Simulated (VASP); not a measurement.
# MgRh (P4mm) in VASP: further runs

Runs on MgRh. Level: PBEsol. Tasks: single point.

Everything below comes from runs of VASP 6.6.1. Logs are shortened: lines on timing, memory, paths and dates and some standing lists are left out, and cuts for length are marked.

## 1. The cell of the first run

The structure is tetragonal, space group P4mm (No. 99). The conventional cell has a = 3.099 Å, b = 3.099 Å, c = 3.099 Å, α = 90.00°, β = 90.00°, γ = 90.00°. Mg (site symmetry 4mm) has 8 Rh at 2.46 to 2.96 Å and 6 Mg at 3.10 Å within 3.2 Å. Rh (site symmetry 4mm) has 8 Mg at 2.46 to 2.96 Å and 6 Rh at 3.10 Å within 3.2 Å.

## 2. Single point, PBEsol (all Mg atoms moved +0.438 Å, as atom 1 along Cartesian [0 0 1])

INCAR

```
SYSTEM = MgRh
PREC = Accurate ; ENCUT = 520
EDIFF = 1E-6 ; ISMEAR = 0
SIGMA = 0.15 ; LREAL = .FALSE.
LASPH = .TRUE. ; NELM = 60
ALGO = Fast ; ISIF = 2
LWAVE = .FALSE. ; LCHARG = .FALSE.
GGA = PS ; NBANDS = 16
```

KPOINTS

```
Automatic mesh
0
G
  16 16 16
  0 0 0
```

POSCAR

```
MgRh
1.0
    3.0992000000      0.0000000000      0.0000000000
    0.0000000000      3.0992000000      0.0000000000
    0.0000000000      0.0000000000      3.0992000000
Mg Rh
1 1
Direct
    0.0000000000      0.0000000000      0.1411654621
    0.5000000000      0.5000000000      0.5000000000
```

Potentials or basis: VASP PAW PBE potentials, release 64 (Mg, Rh_pv).

Run with:

```
> cat potpaw_PBE.64/Mg/POTCAR potpaw_PBE.64/Rh_pv/POTCAR > POTCAR
> mpirun -np 1 vasp_std > vasp.out
```

OUTCAR:

```text
SYSTEM = MgRh
   PREC = Accurate
   ENCUT = 520
   EDIFF = 1E-6
   ISMEAR = 0
   LREAL = .FALSE.
   LASPH = .TRUE.
   NELM = 60
   ISIF = 2
   GGA = PS

 ion  position               nearest neighbor table
   1  0.000  0.000  0.141-   2 2.46   2 2.46   2 2.46   2 2.46   2 2.96   2 2.96   2 2.96   2 2.96

   2  0.500  0.500  0.500-   1 2.46   1 2.46   1 2.46   1 2.46   1 2.96   1 2.96   1 2.96   1 2.96

  LATTYP: Found a simple cubic cell.
 ALAT       =     3.0992000000

  Lattice vectors:

 A1 = (   3.0992000000,   0.0000000000,   0.0000000000)
 A2 = (   0.0000000000,   3.0992000000,   0.0000000000)
 A3 = (   0.0000000000,   0.0000000000,   3.0992000000)

Analysis of symmetry for initial positions (statically):
=====================================================================
 Subroutine PRICEL returns:
 Original cell was already a primitive cell.

 Routine SETGRP: Setting up the symmetry group for a
 simple cubic supercell.

 Subroutine GETGRP returns: Found  8 space group operations
 (whereof  8 operations were pure point group operations)
 out of a pool of 48 trial point group operations.

The static configuration has the point symmetry C_4v.

Analysis of symmetry for dynamics (positions and initial velocities):
=====================================================================
 Subroutine PRICEL returns:
 Original cell was already a primitive cell.

 Routine SETGRP: Setting up the symmetry group for a
 simple cubic supercell.

 Subroutine GETGRP returns: Found  8 space group operations
 (whereof  8 operations were pure point group operations)
 out of a pool of 48 trial point group operations.

The dynamic configuration has the point symmetry C_4v.

 Subroutine INISYM returns: Found  8 space group operations
 (whereof  8 operations are pure point group operations),
 and found     1 'primitive' translations

----------------------------------------------------------------------------------------

                                     Primitive cell

  volume of cell :      29.7679

  direct lattice vectors                    reciprocal lattice vectors
     3.099200000  0.000000000  0.000000000     0.322663913  0.000000000  0.000000000
     0.000000000  3.099200000  0.000000000     0.000000000  0.322663913  0.000000000
     0.000000000  0.000000000  3.099200000     0.000000000  0.000000000  0.322663913

  length of vectors
     3.099200000  3.099200000  3.099200000     0.322663913  0.322663913  0.322663913

  position of ions in fractional coordinates (direct lattice)
     0.000000000  0.000000000  0.141165462
     0.500000000  0.500000000  0.500000000

[... 79 lines left out ...]
   NSW    =      0    number of steps for IOM
   IBRION =     -1    ionic relax: 0-MD 1-quasi-New 2-CG
   NFREE  =      0    steps in history (QN), initial steepest desc. (CG)
   ISIF   =      2    stress and relaxation
   ISYM   =      2    0-nonsym 1-usesym 2-fastsym
   POTIM  = 0.5000    time-step for ionic-motion
   TEBEG  =    0.0;   TEEND  =   0.0 temperature during run
   PSTRESS=    0.0 pullay stress
   NELECT =      17.0000    total number of electrons
   NUPDOWN=      -1.0000    fix difference up-down
   EMIN   =  10.00;   EMAX   =-10.00  energy-range for DOS
   EFERMI =   0.00;   METHOD = LEGACY
   ISMEAR =     0;   SIGMA  =   0.15  broadening in eV -4-tet -1-fermi 0-gaus
   EFERMI_NEDOS =   21; number of points for ismear=-14 and -15
   IALGO  =     68    algorithm
   IMIX   =      4    mixing-type and parameters
     AMIX     =   0.40;   BMIX     =  1.00
     AMIX_MAG =   1.60;   BMIX_MAG =  1.00
  volume/ion in A,a.u.               =      14.88       100.44
  Fermi-wavevector in a.u.,A,eV,Ry     =   1.358235  2.566692 25.100054  1.844802
  Thomas-Fermi vector in A             =   2.485085
   LORBIT       =      0    0 simple, 1 ext, 2 COOP (PROOUT), +10 PAW based schemes
   GGA     = PS    functional components
   LHFCALC =     F    Hartree Fock is set to
   AEXX    =    0.0000 exact exchange contribution
   IVDW    =     0    specifies the selected vdW correction
   LEPSILON=     F    determine dielectric tensor
   LRPA    =     F    only Hartree local field effects (RPA)
 non-spin polarized calculation
 RMM-DIIS sequential band-by-band and
 Gauss-broadening in eV      SIGMA  =   0.15
  energy-cutoff  :      520.00
  volume of cell :       29.77
 maximum number of plane-waves:       840
 NGX is ok and might be reduce to    24
   NGX = 11   NGY = 11   NGZ = 11

 number of electron      17.0000011 magnetization

 Free energy of the ion-electron system (eV)
  ---------------------------------------------------
  ext. energy  EPLUGINS =         0.00000000
  ---------------------------------------------------
  free energy    TOTEN  =       -10.10766287 eV

  energy without entropy =      -10.09433310  energy(sigma->0) =      -10.10099799

 E-fermi :   6.5687     XC(G=0): -11.7721

 val. band max:        6.5531413810   @ k =   0.4375   0.3125   0.0625
 cond. band min:       6.5784997183   @ k =   0.3125   0.1875   0.3750
 fundamental gap:      0.0253583373
 Fermi energy:         6.5686848514

 k-point     1 :       0.0000    0.0000    0.0000
  band No.  band energies     occupation
      1     -38.5373      2.00000
      2     -38.5373      2.00000
      3     -38.4817      2.00000
      4      -0.3614      2.00000
      5       3.5038      2.00000
      6       3.6959      2.00000
[... 433 lines left out ...]
      3     -38.4828      2.00000
      4       0.3172      2.00000
      5       3.7328      2.00000
      6       3.9255      2.00000
[... 8 lines left out ...]
     15      24.1364      0.00000
     16      25.1268      0.00000

 [... further k-points ...]

------------------------ aborting loop because EDIFF is reached ----------------------------------------

  FORCE on cell =-STRESS in cart. coord.  units (eV):
  Direction    XX          YY          ZZ          XY          YZ          ZX
  --------------------------------------------------------------------------------------
  -------------------------------------------------------------------------------------
  Total        1.7035271      1.7035271     -0.1839042      0.0000000      0.0000000      0.0000000
  in kB       91.6876438     91.6876438     -9.8981344      0.0000000      0.0000000      0.0000000
  external PRESSURE =      57.8257177 kB  Pullay stress =       0.0000000 kB

 VOLUME and BASIS-vectors are now :
 -----------------------------------------------------------------------------
  energy-cutoff  :      520.00
  volume of cell :       29.77
      direct lattice vectors                 reciprocal lattice vectors
     3.099200000  0.000000000  0.000000000     0.322663913  0.000000000  0.000000000
     0.000000000  3.099200000  0.000000000     0.000000000  0.322663913  0.000000000
     0.000000000  0.000000000  3.099200000     0.000000000  0.000000000  0.322663913

 POSITION                                       TOTAL-FORCE (eV/Angst)
 -----------------------------------------------------------------------------------
      0.00000      0.00000      0.43750         0.000000      0.000000     -2.348935
      1.54960      1.54960      1.54960         0.000000      0.000000      2.348935
 -----------------------------------------------------------------------------------
    total drift:                                0.000000     -0.000000     -0.001842

  FREE ENERGIE OF THE ION-ELECTRON SYSTEM (eV)
  ---------------------------------------------------
  free  energy   TOTEN  =       -10.1076628708 eV

  energy  without entropy=      -10.0943330996  energy(sigma->0) =      -10.10099799
```

OSZICAR:

```text
N       E                     dE             d eps       ncg     rms          rms(c)
DAV:   1     0.126472790814E+03    0.12647E+03   -0.97876E+03 13232   0.101E+03
DAV:   2    -0.848849724570E+01   -0.13496E+03   -0.12818E+03 14936   0.298E+02
DAV:   3    -0.104027869409E+02   -0.19143E+01   -0.19101E+01 15824   0.389E+01
DAV:   4    -0.104140607724E+02   -0.11274E-01   -0.11273E-01 15304   0.306E+00
DAV:   5    -0.104142305324E+02   -0.16976E-03   -0.16976E-03 16248   0.383E-01    0.597E+00
RMM:   6    -0.101960491961E+02    0.21818E+00   -0.88638E-01 13360   0.773E+00    0.178E+00
RMM:   7    -0.101231139645E+02    0.72935E-01   -0.10251E-01 13448   0.250E+00    0.129E+00
RMM:   8    -0.101082182818E+02    0.14896E-01   -0.12265E-02 13452   0.846E-01    0.167E-01
RMM:   9    -0.101077338645E+02    0.48442E-03   -0.11520E-03 14648   0.344E-01    0.593E-02
RMM:  10    -0.101076607934E+02    0.73071E-04   -0.16299E-04 15355   0.124E-01    0.178E-02
RMM:  11    -0.101076627793E+02   -0.19858E-05   -0.35422E-05 17563   0.553E-02    0.831E-03
RMM:  12    -0.101076628708E+02   -0.91497E-07   -0.70926E-06 15954   0.274E-02
   1 F= -.10107663E+02 E0= -.10100998E+02  d E =-.133298E-01
```

stdout:

```text
POSCAR found type information on POSCAR MgRh
 POSCAR found :  2 types and       2 ions
 scaLAPACK will be used
 -----------------------------------------------------------------------------
|                                                                             |
|                                                                             |
|     You enforced a specific xc type in the INCAR file but a different       |
|     I HOPE YOU KNOW WHAT YOU ARE DOING!                                     |
|                                                                             |
 -----------------------------------------------------------------------------

 LDA part: xc-table for (Slater+PW92), standard interpolation
 POSCAR, INCAR and KPOINTS ok, starting setup
 FFT: planning ... GRIDC
 FFT: planning ... GRID_SOFT
 FFT: planning ... GRID
 WAVECAR not read
 entering main loop
```

Run time: 40 s. Hardware: 1 thread of Intel Xeon 6975P-C (Granite Rapids), shared host; peak memory 0.31 GiB.

What came out:

- Free energy: -10.1077 eV
- Pressure: 5.8 GPa
- Largest force: 2.349 eV/Å
- Band gap on the k mesh: zero (an odd number of electrons rules out a gap without spin polarisation)

Forces on the atoms (eV/Å):
```
Mg   0.000  0.000 -2.349
Rh   0.000  0.000  2.349
```

Caveat: the cell differs from its parent crystal (all Mg atoms moved +0.438 Å, as atom 1 along Cartesian [0 0 1]); the cell stands under pressure; the PAW data sets were made with another functional, which shifts forces and pressure a little.

## 3. Single point, PBEsol (all Mg atoms moved +0.312 Å, as atom 1 along Cartesian [0 0 1])

INCAR

```
ALGO     = Fast           # electronic algorithm
EDIFF    = 1E-6           # SCF threshold, eV
ENCUT    = 520            # plane-wave cutoff, eV
GGA      = PS             # functional
ISIF     = 2              # what is computed and relaxed
ISMEAR   = 0              # smearing method
LASPH    = True           # aspherical terms in the spheres
LCHARG   = True           # write CHGCAR
LELF     = True           # ELF
LREAL    = False          # projectors in reciprocal space
LVHAR    = True         
LWAVE    = False          # write WAVECAR
NBANDS   = 16             # bands
NELM     = 60             # most SCF steps
PREC     = Accurate       # precision mode
SIGMA    = 0.15           # smearing width, eV
```

KPOINTS

```
k-points
0
Gamma
  16 16 16
```

POSCAR: that of step 2 with these lines changed.

```diff
@@ -8,3 +8,3 @@
 Direct
-    0.0000000000      0.0000000000      0.1411654621
+    0.0000000000      0.0000000000      0.1008324729
     0.5000000000      0.5000000000      0.5000000000
```

Potentials or basis: VASP PAW PBE potentials, release 64 (Mg, Rh_pv).

Run with:

```
> cat potpaw_PBE.64/Mg/POTCAR potpaw_PBE.64/Rh_pv/POTCAR > POTCAR
> mpirun -np 1 vasp_std > vasp.out
```

Wall time 39 s (1 thread of Intel Xeon 6975P-C (Granite Rapids), shared host); peak memory 0.3 GiB.

The run converged. Its results:

```
Free energy            : -10.3631 eV
Pressure               : 2.2 GPa
Largest force          : 1.725 eV/Å
Band gap on the k mesh : zero (an odd number of electrons rules out a gap without spin polarisation)
```

Forces on the atoms (eV/Å):
```
Mg   0.000  0.000 -1.725
Rh   0.000  0.000  1.725
```

Stress tensor (GPa, compression positive):
```
 3.87  0.00  0.00
 0.00  3.87  0.00
 0.00  0.00 -1.23
```

Levels at points of the mesh, in eV from the Fermi level:
```csv
k point,band 7,band 8,band 9,band 10,band 11,band 12
"(0.00, 0.00, 0.00)",-0.27,-0.16,-0.16,8.20,8.38,8.38
"(0.50, 0.00, 0.00)",-1.31,-1.21,-0.05,1.68,9.47,11.87
"(0.00, 0.00, 0.50)",-1.20,-1.20,-0.13,1.77,9.47,11.74
"(0.50, 0.50, 0.00)",-1.07,0.66,0.78,0.78,4.49,7.18
"(0.00, 0.50, 0.50)",-1.06,0.66,0.76,0.83,4.61,7.24
"(0.50, 0.50, 0.50)",0.72,0.75,4.52,4.52,4.71,6.88
```

Caveat: the cell differs from its parent crystal (all Mg atoms moved +0.312 Å, as atom 1 along Cartesian [0 0 1]); the PAW data sets were made with another functional, which shifts forces and pressure a little.

## 4. Single point, PBEsol (all Mg atoms moved +0.188 Å, as atom 1 along Cartesian [0 0 1])

INCAR

```
ALGO     = Fast           # electronic algorithm
EDIFF    = 1E-6           # SCF threshold, eV
ENCUT    = 520            # plane-wave cutoff, eV
GGA      = PS             # functional
ISIF     = 2              # what is computed and relaxed
ISMEAR   = 0              # smearing method
LASPH    = T              # aspherical terms in the spheres
LCHARG   = F              # write CHGCAR
LREAL    = F              # projectors in reciprocal space
LWAVE    = F              # write WAVECAR
NBANDS   = 16             # bands
NELM     = 80             # most SCF steps
PREC     = Accurate       # precision mode
SIGMA    = 0.15           # smearing width, eV
```

KPOINTS is that of step 3.

POSCAR: that of step 3 with these lines changed.

```diff
@@ -8,3 +8,3 @@
 Direct
-    0.0000000000      0.0000000000      0.1008324729
+    0.0000000000      0.0000000000      0.0604994837
     0.5000000000      0.5000000000      0.5000000000
```

Run with:

```
> cat potpaw_PBE.64/Mg/POTCAR potpaw_PBE.64/Rh_pv/POTCAR > POTCAR
> mpirun -np 1 vasp_std > vasp.out
```

Run time: 39 s. Hardware: 1 thread of Intel Xeon 6975P-C (Granite Rapids), shared host; peak memory 0.31 GiB.

It converged, with:

```
Free energy            : -10.5371 eV
Pressure               : -0.4 GPa
Largest force          : 1.052 eV/Å
Band gap on the k mesh : zero (an odd number of electrons rules out a gap without spin polarisation)
```

Forces on the atoms (eV/Å):
```
Mg   0.000  0.000 -1.052
Rh   0.000  0.000  1.052
```

Stress tensor (GPa, compression positive):
```
 0.23  0.00  0.00
 0.00  0.23  0.00
 0.00  0.00 -1.58
```

Levels at points of the mesh, in eV from the Fermi level:
```
           k point  band 6  band 7  band 8  band 9  band 10  band 11  band 12  band 13
(0.00, 0.00, 0.00)   -2.90   -0.21   -0.17   -0.17     8.27     8.34     8.34    11.53
(0.50, 0.00, 0.00)   -2.42   -1.26   -1.22   -0.04     1.69     9.33    11.78    11.88
(0.00, 0.00, 0.50)   -2.44   -1.22   -1.22   -0.07     1.73     9.33    11.73    11.73
(0.50, 0.50, 0.00)   -1.07   -1.07    0.68    0.73     0.73     4.53     7.30    14.76
(0.00, 0.50, 0.50)   -1.10   -1.06    0.67    0.72     0.75     4.57     7.33    14.52
(0.50, 0.50, 0.50)   -3.08    0.74    0.75    4.55     4.55     4.62     7.23     9.18
```

Caveat: the cell differs from its parent crystal (all Mg atoms moved +0.188 Å, as atom 1 along Cartesian [0 0 1]); the PAW data sets were made with another functional, which shifts forces and pressure a little.

## 5. Overview

```tsv
cell	gap on the mesh (eV)	pressure (GPa)	largest force (eV/Å)
as given, atomic positions A	none	5.8	2.35
as given, atomic positions B	none	2.2	1.73
as given, atomic positions C	none	-0.4	1.05
```

Alike in all rows: task single point; level PBEsol; potentials or basis VASP PAW PBE potentials, release 64 (Mg, Rh_pv); no spin polarisation; k mesh 16 × 16 × 16; cutoff (eV) 520; smearing gaussian 0.15 eV.

Caveats: the PAW data sets were made with another functional, which shifts forces and pressure a little; the cell stands under pressure (at least some runs).

Absolute energies hang on the potentials; compare differences alone.
